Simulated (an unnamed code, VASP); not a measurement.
**CsBr (Fm-3m): VASP beside the unnamed code**

Wanted: the spread between two codes on one cell, functional and k mesh. The cell is taken from a series of runs on this material, whose earlier steps may have relaxed, scaled, displaced or heated it; both programs get it as it stands.

Main program and level: unnamed code; plane waves, with VASP 6.6.1 beside it; PBE0 form with 40 % exact exchange.

### 1. The structure

Symmetry: Fm-3m, No. 225, cubic system. Conventional cell: a = 7.195 Å, b = 7.195 Å, c = 7.195 Å, α = 90.00°, β = 90.00°, γ = 90.00°. Cs has 6 Br at 3.60 Å nearest. Nearest to Br lie 6 Cs at 3.60 Å. Farther neighbours and most contacts between anions are not listed.

### 2. VASP: single point, PBE0 form with 40 % exact exchange

With cell and atoms fixed, the geometry can't cause a difference; cores, projectors, grids and the points listed under the comparison can.

Lines of VASP's logs that name or quote its potential files are left out.

The run reads the wave functions of an earlier VASP run, which isn't shown here.

INCAR reads:

```
SYSTEM = CsBr
PREC = Accurate
ENCUT = 400
EDIFF = 1E-06
NELM = 100
ISMEAR = 0
SIGMA = 0.01
LREAL = .FALSE.
ALGO = Normal
LHFCALC = .TRUE.
AEXX = 0.4
GGA = PE
LASPH = .TRUE.
NBANDS = 14
PRECFOCK = Fast
LORBIT = 11
LWAVE = .FALSE.
LCHARG = .FALSE.
KPAR = 8
ISIF = 2
```

POSCAR reads:

```
CsBr
1.0
    0.0000000000      3.5976336525      3.5976336525
    3.5976336525      0.0000000000      3.5976336525
    3.5976336525      3.5976336525      0.0000000000
Cs Br
1 1
Direct
    0.0000000000      0.0000000000      0.0000000000
    0.5000000000      0.5000000000      0.5000000000
```

KPOINTS reads:

```
Automatic mesh
0
Gamma
4 4 4
0 0 0
```

The projector-augmented-wave data sets are Cs_sv and Br (PBE family, release 64).

The run is started by

```console
$ mpirun -np 8 vasp_std
```

Numbers of over 12 decimals in the logs are rounded to 6 here.

Log:

```text
[banner, memory and clock lines left out]
running    8 mpi-ranks, on    1 nodes
 distrk:  each k-point on    1 cores,    8 groups
 distr:  one band on    1 cores,    1 groups

 POSCAR found type information on POSCAR CsBr
 POSCAR found :  2 types and       2 ions
|                                                                             |
|           W    W    AA    RRRRR   N    N  II  N    N   GGGG   !!!           |
|           W    W   A  A   R    R  NN   N  II  NN   N  G    G  !!!           |
|           W    W  A    A  R    R  N N  N  II  N N  N  G       !!!           |
|           W WW W  AAAAAA  RRRRR   N  N N  II  N  N N  G  GGG   !            |
|           WW  WW  A    A  R   R   N   NN  II  N   NN  G    G                |
|           W    W  A    A  R    R  N    N  II  N    N   GGGG   !!!           |
|                                                                             |
|     For optimal performance we recommend to set                             |
|       NCORE = 2 up to number-of-cores-per-socket                            |
|     NCORE specifies how many cores store one orbital (NPAR=cpu/NCORE).      |
|     This setting can greatly improve the performance of VASP for DFT.       |
|     The default, NCORE=1 might be grossly inefficient on modern             |
|     multi-core architectures or massively parallel machines. Do your        |
|     Unfortunately you need to use the default for GW and RPA                |
|     calculations (for HF NCORE is supported but not extensively tested      |
|     yet).                                                                   |
|                                                                             |

 LDA part: xc-table for (Slater+PW92), standard interpolation
 found WAVECAR, reading the header
 POSCAR, INCAR and KPOINTS ok, starting setup
 FFT: planning ... GRIDC
 FFT: planning ... GRID_SOFT
 FFT: planning ... GRID
 reading WAVECAR
 the WAVECAR file was read successfully
 initial charge from wavefunction
 entering main loop
       N       E                     dE             d eps       ncg     rms          rms(c)
DAV:   1    -0.851057460011E+01   -0.85106E+01   -0.89586E-01   224   0.705E+00    0.179E+00
DAV:   2    -0.852175013266E+01   -0.11176E-01   -0.20410E-02   248   0.894E-01    0.120E+00
DAV:   3    -0.851945344689E+01    0.22967E-02   -0.16467E-03   248   0.275E-01    0.712E-01
DAV:   4    -0.851861776359E+01    0.83568E-03   -0.92395E-04   248   0.197E-01    0.415E-01
DAV:   5    -0.851841821843E+01    0.19955E-03   -0.30965E-04   248   0.112E-01    0.243E-01
DAV:   6    -0.851836444194E+01    0.53776E-04   -0.64703E-05   248   0.558E-02    0.142E-01
DAV:   7    -0.851834686280E+01    0.17579E-04   -0.13054E-05   242   0.294E-02    0.823E-02
DAV:   8    -0.851834250006E+01    0.43627E-05   -0.41933E-06   236   0.182E-02    0.477E-02
DAV:   9    -0.851834247498E+01    0.25079E-07   -0.17049E-06   236   0.117E-02
   1 F= -.85183425E+01 E0= -.85183425E+01  d E =-.527215E-46
```

Parts of OUTCAR (step 2):

```text
ion  position               nearest neighbor table
   1  0.000  0.000  0.000-
   2  0.500  0.500  0.500-

  LATTYP: Found a face centered cubic cell.
 ALAT       =     7.1952673050

 Subroutine GETGRP returns: Found 48 space group operations
 (whereof 48 operations were pure point group operations)

The static configuration has the point symmetry O_h .

 Found      8 irreducible k-points:

   k-points           NKPTS =      8   k-points in BZ     NKDIM =     64   number of bands    NBANDS=     14

   dimension x,y,z NGX =    36 NGY =   36 NGZ =   36
   dimension x,y,z NGXF=    72 NGYF=   72 NGZF=   72

   ENCUT  =  400.0 eV  29.40 Ry    5.42 a.u.   8.30  8.30  8.30*2*pi/ulx,y,z

   NELECT =      16.0000    total number of electrons

 k-points in reciprocal lattice and weights: Automatic mesh
   0.00000000  0.00000000  0.00000000       0.016
   0.25000000  0.00000000  0.00000000       0.125
   0.50000000  0.00000000  0.00000000       0.062
   0.25000000  0.25000000  0.00000000       0.094
   0.50000000  0.25000000  0.00000000       0.375
  -0.25000000  0.25000000  0.00000000       0.188
   0.50000000  0.50000000  0.00000000       0.047
  -0.25000000  0.50000000  0.25000000       0.094

  exchange ACFDT corr.  =         0.00000000  see jH, gK, PRB 81, 115126

 average (electrostatic) potential at core
       1 -41.9580       2 -57.9155

 E-fermi :  -3.3322

 k-point     1 :       0.0000    0.0000    0.0000
  band No.  band energies     occupation
    ...
      4      -9.9181      2.00000
      5      -9.9181      2.00000
      6      -3.4313      2.00000
      7      -3.4313      2.00000
      8      -3.4313      2.00000
      9       4.0346      0.00000
     10       6.2299      0.00000
     11       6.2299      0.00000
     12       6.2299      0.00000
     13       7.1339      0.00000
    ...

 k-point     2 :       0.2500    0.0000    0.0000
  band No.  band energies     occupation
    ...
      4      -9.9159      2.00000
      5      -9.9159      2.00000
      6      -3.8758      2.00000
      7      -3.6551      2.00000
      8      -3.6551      2.00000
      9       5.2959      0.00000
     10       6.1215      0.00000
     11       6.9485      0.00000
     12       6.9485      0.00000
     13       8.1179      0.00000
    ...

 k-point     3 :       0.5000    0.0000    0.0000
  band No.  band energies     occupation
    ...
      4      -9.9131      2.00000
      5      -9.9131      2.00000
      6      -4.2472      2.00000
      7      -3.8631      2.00000
      8      -3.8631      2.00000
      9       6.5686      0.00000
     10       6.6420      0.00000
     11       8.2754      0.00000
     12       8.2754      0.00000
     13       9.8150      0.00000
    ...

  Total        0.3431163      0.3431163      0.3431163      0.0000000      0.0000000     -0.0000000
  in kB        5.9029783      5.9029783      5.9029783      0.0000000      0.0000000     -0.0000000
  external PRESSURE =       5.9029783 kB  Pullay stress =       0.0000000 kB

  energy-cutoff  :      400.00
  volume of cell :       93.13
      direct lattice vectors                 reciprocal lattice vectors
     0.000000000  3.597633652  3.597633652    -0.138980243  0.138980243  0.138980243
     3.597633652  0.000000000  3.597633652     0.138980243 -0.138980243  0.138980243
     3.597633652  3.597633652  0.000000000     0.138980243  0.138980243 -0.138980243

 POSITION                                       TOTAL-FORCE (eV/Angst)
 -----------------------------------------------------------------------------------
      0.00000      0.00000      0.00000        -0.000000     -0.000000     -0.000000
      3.59763      3.59763      3.59763         0.000000      0.000000      0.000000
 -----------------------------------------------------------------------------------
    total drift:                               -0.000000     -0.000000     -0.000000

  FREE ENERGIE OF THE ION-ELECTRON SYSTEM (eV)
  ---------------------------------------------------
  free  energy   TOTEN  =        -8.5183424750 eV

  energy  without entropy=       -8.5183424750  energy(sigma->0) =       -8.51834247

 total charge
# of ion       s       p       d       tot
------------------------------------------
    1        2.352   4.762   0.023   7.137
    2        1.590   3.349   0.001   4.941
--------------------------------------------------
tot          3.942   8.111   0.025  12.078

[... 3 further parts left out ...]
```

The run ends at a pressure of 0.59 GPa.

### 3. The unnamed code: single point, PBE0 form with 40 % exact exchange

The unnamed code runs on its default PAW (the set named soft_2) files.

The same cell, functional and mesh now go to the unnamed code.

input.yaml reads:

```yaml
crystal:
  lattice:
    - [0.0, 3.5976336525, 3.5976336525]
    - [3.5976336525, 0.0, 3.5976336525]
    - [3.5976336525, 3.5976336525, 0.0]
  atoms:
    - { symbol: Cs, position: [0.0, 0.0, 0.0] }
    - { symbol: Br, position: [0.5, 0.5, 0.5] }
basis:
  ecutwfc: 420.0
  ecutrho_ratio: 4
  xc_grid: 2
  fft_grid_basis: typed
  precision: f64
kpoints:
  mp_grid: { grid: [4, 4, 4] }
  band_path: { path: [VBM, CBM], npoints: 1 }
hamiltonian:
  xc: { exchange: pbe, correlation: pbe, exx: { coeff: 0.4 } }
  pseudopotentials: { kind: paw }
scf:
  max_iter: 80
  occupations: { method: fixed }
output:
  forces: true
checkpoint:
  write: "../host.hyb2.run"
  compress: false
  write_wavefunctions: true
  write_every: 100000
```

The run is started by

```console
$ dft run input.yaml --threads 32 --pin off --max-ram 131891MiB --backend cuda --events-out ev --progress --plain --runs-dir out
```

Log:

```text
Engine: dft, aarch64-unknown-linux-gnu
Pseudopotentials: kind: paw
Pseudopotential: Cs, paw, valence charge 9, recommended cutoff 420 eV (normal), Cs.paw
Pseudopotential: Br, paw, valence charge 7, recommended cutoff 420 eV (normal), Br.paw
Functional definition: unnamed
  parameter a_1 = 0.4
  exchange = (1 - a_1)*pbe_x + a_1*exact_x
  correlation = pbe_c
davidson cushion auto → on  (no smearing: the cushion is to keep the highest requested band from converging to the state above it; pin scf.eigensolver.cushion to override)
device memory: the entry about to start is reckoned to put 2.3 GiB on a device that reports 183.5 GiB free
GPU FFT provider: cuFFT
GPU libraries: cuBLAS 13.8.1, cuFFT 12.4.0, cuSOLVER 12.3.2
Crystal: 2 atoms, lattice volume = 93.128 Å³
Basis set: ecut = 420 eV, 1837 PW (Γ), exchange–correlation on 72×72×72 points (8 copies of the dense FFT grid, shifted against one another)
Bands: 12, of which v1, the nominal top of the filled ones, is band 8 counted from 1 (7 counted from 0)
Symmetry: 48 space group operations
Space group: Fm-3m (ITA 225), of the structure as read, at distance tolerance 4.5e-5 Å
k-points: 8 of 64
Non-local potential: Cs, projectors of the file, l = 0: 3, l = 1: 2, l = 2: 2, l = 3: 2
Non-local potential: Br, projectors of the file, l = 0: 2, l = 1: 2, l = 2: 2
PAW form: soft (Blöchl's): semilocal exchange-correlation on the pseudo side does not see the compensation charge
PAW frozen core: Cs, regenerated for the run's functional, and the local potential with it (the file was generated under x = pbe(κ = 0.804, μ = 0.219515), c = pbe(β = 0.066725))
PAW frozen core: Br, regenerated for the run's functional, and the local potential with it (the file was generated under x = pbe(κ = 0.804, μ = 0.219515), c = pbe(β = 0.066725))
PAW one-centre angular grid: Cs, 194 points (default); XC on 64 Gauss nodes
PAW one-centre angular grid: Br, 110 points (default); XC on 64 Gauss nodes
Initial density: superposition of atomic densities (neutral atoms: chi_scale 0, normalization atom), corrected by the library's trained network
Initial wavefunctions: pseudopotential atomic-orbital guess
GPU buffer pool allocated for 46656 grid points (all kernels)
GPU transforms: local potential and band sums: pruned to the plane-wave sphere, on 36×36×36
Functional: x = pbe(κ = 0.804, μ = 0.219515), c = pbe(β = 0.066725), warm-up for x = 0.6 pbe(κ = 0.804, μ = 0.219515) + 0.4 exact, c = pbe(β = 0.066725)
SCF iter   1: F=—  HF=-8457.533425 eV  |Δ(HF+E_count)|=         —  Δρ=1.52e-3  dr2=3.79e-3  Hψ=547
preconditioner: auto → none  [insulator: Δε(μ)=4.428 eV  Ē_g=11.662 eV  n_scr=14 (ndim 8)  ℏωp=14.4 eV  f_vac=0.077]
iter 2 solved again at ethr=6.89e-7 eV; its pass at ethr=2.37e-5 eV (dr2=1.10e-4 eV) is discarded
SCF iter   2: F=-8457.533250 eV  HF=-8457.533283 eV  |Δ(HF+E_count)|=   1.42e-4  Δρ=3.30e-4  dr2=1.10e-4  Hψ=691
SCF 1 stopped early in 2 iterations: F = -8457.533250 eV  dr2 = 1.10e-4
  greatest PAW one-centre occupation: 0.925 electrons in one spin orbital (limit 2), on the Cs atom at site 0 (counted from 0), in its partial waves of l = 0
device memory: the entry about to start is reckoned to put 3.0 GiB on a device that reports 183.5 GiB free
GPU FFT provider: cuFFT
GPU libraries: cuBLAS 13.8.1, cuFFT 12.4.0, cuSOLVER 12.3.2
Initial density: handed on by an earlier stage of this run
Initial wavefunctions: those handed on with the density
GPU buffer pool allocated for 46656 grid points (all kernels)
GPU transforms: local potential and band sums: pruned to the plane-wave sphere, on 36×36×36
Functional: x = 0.6 pbe(κ = 0.804, μ = 0.219515) + 0.4 exact, c = pbe(β = 0.066725)
Exchange kernel: α = 0.4000, full range, Wigner–Seitz truncation, v(0) = 11396.0057 eV·Å³, q-mesh 4×4×4, nearest image of the exchange supercell L = 20.35 Å, pair-density grid 20×20×20, without the augmentation charges, whose exchange is taken in its separable form by FFT convolution over the k-point mesh (sized by the pseudopotential files, 30×30×30 at the most), smooth part of the exact exchange by density-matrix c
Frozen-core exchange: fock
SCF iter   1: F=—  HF=-8467.002217 eV  |Δ(HF+E_count)|=         —  Δρ=3.58e-3  dr2=1.12e-2  Hψ=569
preconditioner: auto → none  [insulator: Δε(μ)=7.463 eV  Ē_g=15.253 eV  n_scr=14 (ndim 8)  ℏωp=14.4 eV  f_vac=0.076]
SCF iter   2: F=—  HF=-8466.997823 eV  |Δ(HF+E_count)|=   4.39e-3  Δρ=1.55e-3  dr2=2.85e-3  Hψ=328
SCF iter   3: F=—  HF=-8467.006892 eV  |Δ(HF+E_count)|=   9.07e-3  Δρ=6.87e-4  dr2=7.26e-4  Hψ=321
SCF iter   4: F=—  HF=-8467.006668 eV  |Δ(HF+E_count)|=   2.24e-4  Δρ=8.66e-5  dr2=6.11e-5  Hψ=262
SCF iter   5: F=—  HF=-8467.006980 eV  |Δ(HF+E_count)|=   3.13e-4  Δρ=9.23e-5  dr2=2.01e-5  Hψ=416
SCF iter   6: F=-8467.006975 eV  HF=-8467.006975 eV  |Δ(HF+E_count)|=   5.15e-6  Δρ=1.90e-5  dr2=3.07e-6  Hψ=291
SCF 2 stopped early in 6 iterations: F = -8467.006975 eV  dr2 = 3.07e-6
  greatest PAW one-centre occupation: 0.928 electrons in one spin orbital (limit 2), on the Cs atom at site 0 (counted from 0), in its partial waves of l = 0
hybrid outer 1: dexx = +1.298e-2 eV, tail = 7.48e-5 eV
GPU FFT provider: cuFFT
GPU libraries: cuBLAS 13.8.1, cuFFT 12.4.0, cuSOLVER 12.3.2
GPU buffer pool allocated for 46656 grid points (all kernels)
GPU transforms: local potential and band sums: pruned to the plane-wave sphere, on 36×36×36
Exchange kernel: α = 0.4000, full range, Wigner–Seitz truncation, v(0) = 11396.0057 eV·Å³, q-mesh 4×4×4, nearest image of the exchange supercell L = 20.35 Å, pair-density grid 20×20×20, without the augmentation charges, whose exchange is taken in its separable form by FFT convolution over the k-point mesh (sized by the pseudopotential files, 30×30×30 at the most), smooth part of the exact exchange by density-matrix c
Frozen-core exchange: fock
SCF iter   1: F=—  HF=-8467.008321 eV  |Δ(HF+E_count)|=         —  Δρ=7.23e-5  dr2=2.18e-6  Hψ=263
preconditioner: auto → none  [insulator: Δε(μ)=7.459 eV  Ē_g=15.257 eV  n_scr=14 (ndim 8)  ℏωp=14.4 eV  f_vac=0.094]
SCF iter   2: F=—  HF=-8467.008321 eV  |Δ(HF+E_count)|=   1.45e-7  Δρ=2.02e-5  dr2=3.39e-7  Hψ=324
SCF iter   3: F=—  HF=-8467.008322 eV  |Δ(HF+E_count)|=   1.02e-6  Δρ=8.19e-6  dr2=1.32e-7  Hψ=336
SCF iter   4: F=-8467.008322 eV  HF=-8467.008322 eV  |Δ(HF+E_count)|=   3.33e-8  Δρ=1.59e-6  dr2=1.92e-8  Hψ=283
SCF 3 converged in 4 iterations: F = -8467.008322 eV  dr2 = 1.92e-8
  Residual-converged pass: ⟨swp⟩=3.1  Hψ=238  notcnv=0  max |occ|·‖R‖ = 6.5e-6 eV (tolerance 6.7e-6 eV)  dr2=1.89e-8  dr2_onsite=1.49e-10  max |Δocc| = 0.0e0
hybrid outer 2: dexx = +2.848e-6 eV, tail = 1.37e-7 eV, Δε = 1.36e-3 eV (about 5.16e-5 eV left of the loop's levels)
device memory: the entry about to start is reckoned to put 0.4 GiB on a device that reports 183.5 GiB free
NSCF: frozen V_eff on 16 k-points, pencils in batches of 32, up to order 56
device memory: the entry about to start is reckoned to put 0.4 GiB on a device that reports 183.5 GiB free
NSCF: frozen V_eff on 16 k-points, pencils in batches of 32, up to order 56
device memory: the entry about to start is reckoned to put 0.4 GiB on a device that reports 183.5 GiB free
NSCF: frozen V_eff on 16 k-points, pencils in batches of 32, up to order 56
device memory: the entry about to start is reckoned to put 0.4 GiB on a device that reports 183.5 GiB free
NSCF: frozen V_eff on 16 k-points, pencils in batches of 32, up to order 56
device memory: the entry about to start is reckoned to put 0.4 GiB on a device that reports 183.5 GiB free
NSCF: frozen V_eff on 4 k-points
device memory: the entry about to start is reckoned to put 0.4 GiB on a device that reports 183.5 GiB free
NSCF: frozen V_eff on 5 k-points
device memory: the entry about to start is reckoned to put 0.4 GiB on a device that reports 183.5 GiB free
NSCF: frozen V_eff on 2 k-points
device memory: the entry about to start is reckoned to put 0.4 GiB on a device that reports 183.5 GiB free
NSCF: frozen V_eff on 2 k-points
device memory: the entry about to start is reckoned to put 0.4 GiB on a device that reports 183.5 GiB free
NSCF: frozen V_eff on 2 k-points
device memory: the entry about to start is reckoned to put 0.4 GiB on a device that reports 183.5 GiB free
NSCF: frozen V_eff on 2 k-points
hybrid SCF converged: 2 outer / 10 inner (+2 warm-up), last move |dexx| = 2.85e-6 eV, tail = 1.37e-7 eV
Stability not checked: this state was not tested for a lower state beside it, because the functional holds exact exchange (a hybrid, or Hartree-Fock), whose exchange loop this test does not read (fock_operator; see scf.lower_state_search)
Free energy (F): -8467.008324 eV
Frozen-core exchange: fock
Harris-Foulkes:  -8467.008324 eV  (|F-HF|=9.08e-10)
Internal energy: -8467.008324 eV  (E = F + TS)
E sigma→0 (E₀):  -8467.008324 eV
Fermi energy:    -0.531716 eV
--- Per-component energies (eV) ---
  E_band       = -119.723462
  E_kinetic    = 276.554725
  E_local      = -503.245429  (includes V_loc(G=0)·N_el)
  E_nonlocal   = 99.892437
  E_hartree    = 156.851066
  E_xc         = -276.262663
  E_vxc        = -147.824432  (∫ρ·V_xc dr)
  E_exx        = -57.814018  (= α·E_x^exact, valence–valence)
  E_paw        = -7428.370582  (= ΣΔE_a)
  E_vpaw       = -43.174342  (= ΣTr[D̂ρ^β])
  E_aug_tail   = -0.000001  (compensation charges beyond the density's cutoff)
  E_ewald      = -733.802701
  E_core_change = -0.811153  (= ΣΔE_core)
  E_smearing   = -0.000000  (= −TS)
  E_closure    = -0.000004  (closes the sum)
  Σ components = -8467.008324   (vs F -8467.008324, Δ=-1.82e-12)
--- Forces (eV/Å), atoms counted from 1 ---
  atom   1  Cs    -0.00000000     0.00000000    -0.00000000
  atom   2  Br     0.00000000    -0.00000000     0.00000000
  max |Σ_I F_I| component: 2.63e-31 eV/Å
--- Band table (eV; the first three rows and the last of 8) ---
  k-point 0: bands = ["-21.8326", "-14.2338", "-7.0078", "-7.0078", "-7.0078", "-0.5317", "-0.5317", "-0.5317", "6.9274", "9.1073"]
  k-point 1: bands = ["-21.8164", "-14.2635", "-7.0245", "-7.0058", "-7.0058", "-0.9772", "-0.7547", "-0.7547", "8.1923", "8.9916"]
  k-point 2: bands = ["-21.8000", "-14.2930", "-7.0420", "-7.0034", "-7.0034", "-1.3492", "-0.9621", "-0.9621", "9.4552", "9.5178"]
  k-point 7: bands = ["-21.7919", "-14.2511", "-7.2899", "-7.2899", "-7.0011", "-1.0245", "-0.6065", "-0.6065", "8.9726", "8.9726"]
  guard bands above this table: 2 of the run's 12 bands. The solve was not asked for them (output.publish_guard_bands: true or output.eigenvalues: true publishes all)
```

Run time: 9.8 s. Hardware: 1 × NVIDIA GB200 with 32 threads of Arm Neoverse V2, shared host; peak memory 1.2 GiB.

### 4. Side by side

Known differences besides the potentials themselves: exact exchange at q = 0 is treated differently, which shows on coarse meshes; VASP keeps PBE cores, the unnamed code makes them for the functional; fixed occupations in the unnamed code, narrow Gaussian smearing in VASP; the cutoff is 420 eV in the unnamed code and 400 eV in VASP; VASP takes a coarser grid for exact exchange (PRECFOCK = Fast). Total energies have different zeros and are not compared.

The two programs side by side:

| quantity | unnamed code | VASP | difference |
| --- | --- | --- | --- |
| gap on the k mesh (eV) | 7.459 | 7.466 | -0.007 |

A gap on the mesh is an upper bound, since the band edges may lie between its points.

### 5. What came out

| Quantity | Value |
| --- | --- |
| difference in gap on the k mesh (single point, PBE0 form with 40 % exact exchange) | -0.0068 eV |

In words: The difference in gap on the k mesh is -0.0068 eV (single point, PBE0 form with 40 % exact exchange), within the 0.08 eV picked in this series as the mark of a large difference. How closely two codes agree says nothing of how well the functional describes the real material.

[Lines on the potential files, build, host, timing and source positions are cut from VASP's logs without a mark.]

[Logs are printed without paths, hosts, clocks, repeated set-up lines and the standing remarks that a program may print on its own settings, such as how far it seeks lower states.]

[Hosts, paths, dates, database ids (printed as entryN), source tags and the programs' standing remarks are cut or masked in the printed files.]

[VASP runs that did not converge can be left out without a line of their own.]
